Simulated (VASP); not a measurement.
**AlRh: single point with PBEsol**

AlRh:

```
CELL_PARAMETERS angstrom
2.97732 0.00000 0.02233
0.00000 2.97732 0.00000
0.02233 0.00000 2.97732
ATOMIC_POSITIONS crystal
Al 0.00000 0.00000 0.00000
Rh 0.50000 0.50000 0.50000
```

This cell differs from its parent crystal: strain +0.0150 x Voigt [0, 0, 0, 0, 1, 0].

```yaml
Program: VASP 6.6.1
Task: single point
Functional: PBEsol
Potentials_or_basis: VASP PAW PBE potentials, release 64 (Al, Rh_pv)
Cutoff: 520 eV
k_mesh: 16 × 16 × 16
Occupations: gaussian, width 0.15 eV
Spin: no spin polarisation
```

```yaml
Pressure: -0.9 GPa
Band_gap_on_the_k_mesh: zero (bands 9 and 10 overlap by 2.58 eV)
```

Stress tensor (GPa, compression positive):
```
-0.92  0.00 -1.80
 0.00 -0.91  0.00
-1.80  0.00 -0.92
```

Levels at points of the mesh, in eV from the Fermi level:
| k point | band 5 | band 6 | band 7 | band 8 | band 9 | band 10 | band 11 | band 12 | band 13 | band 14 |
| --- | --- | --- | --- | --- | --- | --- | --- | --- | --- | --- |
| (0.00, 0.00, 0.00) | -5.02 | -5.02 | -1.77 | -1.74 | -1.70 | 4.99 | 5.01 | 5.03 | 9.56 | 9.56 |
| (0.50, 0.00, 0.00) | -6.69 | -4.33 | -3.25 | -3.24 | -1.52 | 0.26 | 6.62 | 9.91 | 9.91 | 11.40 |
| (0.00, 0.50, 0.00) | -6.69 | -4.32 | -3.30 | -3.20 | -1.53 | 0.26 | 6.62 | 9.89 | 9.94 | 11.33 |
| (0.50, 0.50, 0.00) | -4.55 | -2.89 | -2.89 | -2.58 | -2.58 | -0.57 | 3.42 | 4.40 | 9.81 | 13.62 |
| (0.50, 0.00, 0.50) | -4.56 | -2.90 | -2.88 | -2.69 | -2.48 | -0.57 | 3.41 | 4.41 | 9.82 | 13.53 |
| (0.50, 0.50, 0.50) | -5.93 | -5.92 | -0.49 | -0.49 | 1.73 | 2.67 | 2.81 | 2.91 | 6.62 | 6.71 |

Wall time 2.6 min on 1 thread of AMD EPYC 7R13 Processor (Zen 3) (shared host), peak memory 0.33 GiB.

Caveat: the cell differs from its parent crystal (strain +0.0150 x Voigt [0, 0, 0, 0, 1, 0]); the PAW data sets were made with another functional, which shifts forces and pressure a little.
